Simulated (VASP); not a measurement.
# Band-edge properties of Te2Mo

The runs below take Te2Mo at its given cell and follow the band edges through several levels. The start is a computed cell from the Materials Project.

Method: LDA; plane waves and PAW (Te, Mo_sv), in the first sound run; inputs show where later runs differ, in VASP 6.6.1.

### 1. The starting structure

The structure is hexagonal, space group P-6m2 (No. 187). Conventional cell: a = 3.560 Å, b = 3.560 Å, c = 17.524 Å, α = 90.00°, β = 90.00°, γ = 120.00°. Nearest to Te lie 3 Mo at 2.73 Å. Nearest to Mo lie 6 Te at 2.73 Å. Farther neighbours and most contacts between anions are not listed.

As a file:

```xyz
3
Lattice="3.5602 0.0000 0.0000 -1.7801 3.0833 0.0000 0.0000 0.0000 17.5241" Properties=species:S:1:pos:R:3
Te    0.0000    2.0555   15.7341
Te    0.0000    2.0555    1.7900
Mo    0.0000    0.0000    0.0000
```

### 2. Relaxation of the atoms

The cell is kept as given; the atoms are relaxed first, so that no residual force shifts the band edges.

INCAR reads:

```
SYSTEM = Te2Mo
PREC = Accurate
ENCUT = 400
EDIFF = 1E-06
NELM = 100
ISMEAR = 0
SIGMA = 0.02
LREAL = .FALSE.
ALGO = Normal
GGA = CA
NBANDS = 19
LORBIT = 11
LWAVE = .FALSE.
LCHARG = .FALSE.
KPAR = 4
IBRION = 2
NSW = 40
ISIF = 2
EDIFFG = -0.005
```

POSCAR reads:

```
Te2Mo
1.0
    3.5602327790      0.0000000000      0.0000000000
   -1.7801163900      3.0832520300      0.0000000000
    0.0000000000      0.0000000000     17.5240580000
Te Mo
2 1
Direct
    0.3333333330      0.6666666670      0.8978550000
    0.3333333330      0.6666666670      0.1021450000
    0.0000000000      0.0000000000      0.0000000000
```

KPOINTS reads:

```
Automatic mesh
0
Gamma
10 10 2
0 0 0
```

Potentials, in the order of the species: Te and Mo_sv (LDA family, release 64).

The run is started by

```
> mpirun -np 4 vasp_std
```

Output:

```text
[banner, memory and clock lines left out]
running    4 mpi-ranks, on    1 nodes
 distrk:  each k-point on    1 cores,    4 groups
 distr:  one band on    1 cores,    1 groups

 POSCAR found type information on POSCAR TeMo
 POSCAR found :  2 types and       3 ions
 LDA part: xc-table for (Slater(with rela. corr.)+CA(PZ))
 , standard interpolation
 POSCAR, INCAR and KPOINTS ok, starting setup
 FFT: planning ... GRIDC
 FFT: planning ... GRID_SOFT
 FFT: planning ... GRID
 WAVECAR not read
 entering main loop
       N       E                     dE             d eps       ncg     rms          rms(c)
DAV:   1     0.109181308602E+03    0.10918E+03   -0.10535E+04  1496   0.907E+02
DAV:   2    -0.142696761593E+02   -0.12345E+03   -0.12029E+03  1420   0.210E+02
DAV:   3    -0.209991507142E+02   -0.67295E+01   -0.66757E+01  1408   0.410E+01
DAV:   4    -0.211586015642E+02   -0.15945E+00   -0.15918E+00  1528   0.646E+00
DAV:   5    -0.211601031970E+02   -0.15016E-02   -0.15016E-02  1409   0.686E-01    0.151E+01
DAV:   6    -0.207209275458E+02    0.43918E+00   -0.50326E+00  1126   0.135E+01    0.604E+00
DAV:   7    -0.206451303804E+02    0.75797E-01   -0.44569E+00  1176   0.111E+01    0.457E+00
DAV:   8    -0.204144650053E+02    0.23067E+00   -0.10657E+00  1177   0.580E+00    0.127E+00
DAV:   9    -0.204143297916E+02    0.13521E-03   -0.79934E-02  1312   0.154E+00    0.700E-01
DAV:  10    -0.204102491024E+02    0.40807E-02   -0.23063E-02  1190   0.967E-01    0.141E-01
DAV:  11    -0.204104129520E+02   -0.16385E-03   -0.84079E-04  1332   0.181E-01    0.852E-02
DAV:  12    -0.204105901707E+02   -0.17722E-03   -0.80743E-05  1219   0.472E-02    0.761E-02
DAV:  13    -0.204107482541E+02   -0.15808E-03   -0.51042E-04  1111   0.126E-01    0.533E-02
DAV:  14    -0.204108326265E+02   -0.84372E-04   -0.24249E-05  1253   0.218E-02    0.385E-02
DAV:  15    -0.204109165944E+02   -0.83968E-04   -0.57790E-05  1088   0.342E-02    0.463E-03
DAV:  16    -0.204109619652E+02   -0.45371E-04   -0.59612E-06  1175   0.730E-03    0.327E-03
DAV:  17    -0.204110274528E+02   -0.65488E-04   -0.46320E-06  1080   0.552E-03    0.520E-03
DAV:  18    -0.204110700094E+02   -0.42557E-04   -0.19447E-06   995   0.353E-03    0.280E-03
DAV:  19    -0.204110807146E+02   -0.10705E-04   -0.43083E-07   954   0.284E-03    0.619E-04
DAV:  20    -0.204110846525E+02   -0.39379E-05   -0.20131E-07   833   0.169E-03    0.119E-03
DAV:  21    -0.204110852743E+02   -0.62183E-06   -0.29961E-08   747   0.852E-04
   1 F= -.20411085E+02 E0= -.20411085E+02  d E =-.204111E+02
 curvature:   0.00 expect dE= 0.000E+00 dE for cont linesearch  0.000E+00
 trial: gam= 0.00000 g(F)=  0.132E-01 g(S)=  0.000E+00 ort = 0.000E+00 (trialstep = 0.100E+01)
 search vector abs. value=  0.132E-01
 bond charge predicted
       N       E                     dE             d eps       ncg     rms          rms(c)
DAV:   1    -0.204192670735E+02   -0.81824E-02   -0.29853E-01  1070   0.241E+00    0.409E-01
DAV:   2    -0.204200636762E+02   -0.79660E-03   -0.15366E-02  1134   0.627E-01    0.274E-01
DAV:   3    -0.204199529250E+02    0.11075E-03   -0.17279E-03  1291   0.248E-01    0.130E-01
DAV:   4    -0.204199572549E+02   -0.43299E-05   -0.84072E-04  1154   0.149E-01    0.775E-02
DAV:   5    -0.204199084924E+02    0.48763E-04   -0.28110E-04  1153   0.946E-02    0.851E-03
DAV:   6    -0.204199087930E+02   -0.30064E-06   -0.97441E-06  1243   0.185E-02
   2 F= -.20419909E+02 E0= -.20419909E+02  d E =-.882352E-02
 trial-energy change:   -0.008824  1 .order   -0.008787   -0.013172   -0.004403
 step:   1.4844(harm=  1.5022)  dis= 0.02646  next Energy=   -20.420979 (dE=-0.989E-02)
 bond charge predicted
       N       E                     dE             d eps       ncg     rms          rms(c)
DAV:   1    -0.204208329913E+02   -0.92450E-03   -0.70133E-02  1067   0.117E+00    0.193E-01
DAV:   2    -0.204210181022E+02   -0.18511E-03   -0.36781E-03  1122   0.310E-01    0.137E-01
DAV:   3    -0.204209867446E+02    0.31358E-04   -0.39575E-04  1288   0.119E-01    0.665E-02
DAV:   4    -0.204209888718E+02   -0.21272E-05   -0.16397E-04  1136   0.665E-02    0.355E-02
DAV:   5    -0.204209787481E+02    0.10124E-04   -0.62500E-05  1180   0.446E-02    0.434E-03
DAV:   6    -0.204209795852E+02   -0.83708E-06   -0.20982E-06   995   0.897E-03
   3 F= -.20420980E+02 E0= -.20420980E+02  d E =-.989431E-02
 curvature:  -0.75 expect dE=-0.168E-09 dE for cont linesearch -0.168E-09
 trial: gam=-0.00013 g(F)=  0.225E-09 g(S)=  0.000E+00 ort = 0.172E-05 (trialstep = 0.110E+01)
 search vector abs. value=  0.100E-09
 reached required accuracy - stopping structural energy minimisation
```

It took 30 s on 4 MPI ranks of Intel Xeon Platinum 8488C (Sapphire Rapids), shared host; peak memory 0.95 GiB; 1.9 min of CPU time.

The logs omit lines about the potential files and the build; timing stands in the text.

OUTCAR, selected parts (step 2):

```text
ion  position               nearest neighbor table
   1  0.333  0.667  0.898-   3 2.73   3 2.73   3 2.73   2 3.58
   2  0.333  0.667  0.102-   3 2.73   3 2.73   3 2.73   1 3.58
   3  0.000  0.000  0.000-   1 2.73   2 2.73   1 2.73   2 2.73   1 2.73   2 2.73

  LATTYP: Found a hexagonal cell.
 ALAT       =     3.5602327790
 C/A-ratio  =     4.9221663548

 Subroutine GETGRP returns: Found 12 space group operations
 (whereof 12 operations were pure point group operations)

The static configuration has the point symmetry D_3h.

 Found     28 irreducible k-points:

   k-points           NKPTS =     28   k-points in BZ     NKDIM =     28   number of bands    NBANDS=     19

   dimension x,y,z NGX =    24 NGY =   24 NGZ =  120
   dimension x,y,z NGXF=    48 NGYF=   48 NGZF=  240

   ENCUT  =  400.0 eV  29.40 Ry    5.42 a.u.   5.81  5.81 28.58*2*pi/ulx,y,z

   NELECT =      26.0000    total number of electrons

 k-points in reciprocal lattice and weights: Automatic mesh
   0.00000000  0.00000000  0.00000000       0.005
   0.10000000 -0.00000000  0.00000000       0.030
   0.20000000 -0.00000000  0.00000000       0.030
   0.30000000  0.00000000  0.00000000       0.030
   0.40000000 -0.00000000  0.00000000       0.030
   0.50000000 -0.00000000  0.00000000       0.015
   0.10000000  0.10000000  0.00000000       0.030
   0.20000000  0.10000000  0.00000000       0.060
   0.30000000  0.10000000  0.00000000       0.060
[...]
0.40000000  0.20000000  0.50000000       0.030
   0.30000000  0.30000000  0.50000000       0.030

 average (electrostatic) potential at core
       1 -94.8969       2 -94.8969       3 -81.5276

 E-fermi :  -0.1139

 k-point     1 :       0.0000    0.0000    0.0000
  band No.  band energies     occupation
    ...
      9      -1.9486      2.00000
     10      -1.6767      2.00000
     11      -1.1153      2.00000
     12      -1.1153      2.00000
     13      -0.4697      2.00000
     14       2.9318      0.00000
     15       2.9318      0.00000
     16       3.2601      0.00000
     17       3.2601      0.00000
     18       4.2922      0.00000
    ...

 k-point     2 :       0.1000   -0.0000    0.0000
  band No.  band energies     occupation
    ...
      9      -2.0351      2.00000
     10      -1.8360      2.00000
     11      -1.2930      2.00000
     12      -0.8933      2.00000
     13      -0.4983      2.00000
     14       2.4332      0.00000
     15       2.5466      0.00000
     16       2.9707      0.00000
     17       3.0621      0.00000
     18       4.5305      0.00000
    ...

 k-point     3 :       0.2000   -0.0000    0.0000
  band No.  band energies     occupation
    ...
      9      -2.6633      2.00000
     10      -1.6972      2.00000
     11      -1.5239      2.00000
     12      -0.9438      2.00000
     13      -0.6914      2.00000
     14       1.6636      0.00000
     15       2.0262      0.00000
     16       2.3565      0.00000
     17       3.3220      0.00000
     18       4.9408      0.00000
    ...

  Total       -1.9727166     -1.9727166     -0.0937567      0.0000000     -0.0000000      0.0000000
  in kB      -16.4305905    -16.4305905     -0.7808918      0.0000000     -0.0000000      0.0000000
  external PRESSURE =     -11.2140242 kB  Pullay stress =       0.0000000 kB

  energy-cutoff  :      400.00
  volume of cell :      192.36
      direct lattice vectors                 reciprocal lattice vectors
     3.560232779  0.000000000  0.000000000     0.280880510  0.162166438  0.000000000
    -1.780116390  3.083252030  0.000000000     0.000000000  0.324332877  0.000000000
     0.000000000  0.000000000 17.524058000     0.000000000  0.000000000  0.057064408

 POSITION                                       TOTAL-FORCE (eV/Angst)
 -----------------------------------------------------------------------------------
     -0.00000      2.05550     15.76052        -0.000000      0.000000      0.000048
     -0.00000      2.05550      1.76354         0.000000      0.000000     -0.000048
      0.00000      0.00000      0.00000         0.000000      0.000000      0.000000
 -----------------------------------------------------------------------------------
    total drift:                                0.000001     -0.000001     -0.000000

  FREE ENERGIE OF THE ION-ELECTRON SYSTEM (eV)
  ---------------------------------------------------
  free  energy   TOTEN  =       -20.4209795852 eV

  energy  without entropy=      -20.4209795852  energy(sigma->0) =      -20.42097959

 reached required accuracy - stopping structural energy minimisation

 total charge
# of ion       s       p       d       tot
------------------------------------------
    1        1.389   1.994   0.064   3.447
    2        1.389   1.994   0.064   3.447
    3        2.261   6.149   4.008  12.419
--------------------------------------------------
tot          5.039  10.137   4.137  19.312

[... 3 further parts left out ...]
```

The gap is read on the k-mesh alone, so it is an upper bound where the band edges lie off the mesh. The run keeps the 12 symmetry operations of its start, so it cannot find a distortion of lower symmetry.

The steps of the relaxation:

```csv
step,energy less that of the first step (eV),largest force (eV/Å)
1,0.0000,0.3695
2,-0.0088,0.1235
3,-0.0099,0.0000
```

The atoms that moved most (Å):

```csv
atom,dx,dy,dz,length
Te1,0.000,0.000,0.026,0.026
Te2,0.000,0.000,-0.026,0.026
```

The relaxed structure:

```xyz
3
Lattice="3.5602 0.0000 0.0000 -1.7801 3.0833 0.0000 0.0000 0.0000 17.5241" Properties=species:S:1:pos:R:3
Te    0.0000    2.0555   15.7605
Te    0.0000    2.0555    1.7635
Mo    0.0000    0.0000    0.0000
```

This step gave:

```
SCF cycles                     : 33
electrons                      : 26
bands                          : 19
irreducible k-points           : 28
symmetry operations            : 12
free energy (TOTEN)            : -20.42 eV
Fermi energy                   : -0.1139 eV
pressure                       : -1.121 GPa
metallic                       : no
valence top at k               : 0.3, 0.3, 0
conduction bottom at k         : 0.3, 0.3, 0
least direct gap at k          : 0.3, 0.3, 0
gap on the k-mesh              : 1.207 eV
least direct gap on the k-mesh : 1.207 eV
```

The relaxation ends 3.3 meV an atom lower, with a largest force of 4.8e-5 eV/Å.

[end of part 1 of 11]

[Lines on the potential files, build, host, timing and source positions are cut from VASP's logs without a mark.]

[Logs are printed without paths, hosts, clocks, repeated set-up lines and the standing remarks that a program may print on its own settings, such as how far it seeks lower states.]

[Hosts, paths, dates, database ids (printed as entryN), source tags and the programs' standing remarks are cut or masked in the printed files.]

[In band tables of VASP the shares of atoms and orbitals are scaled to a sum of 1 inside the atoms' spheres.]
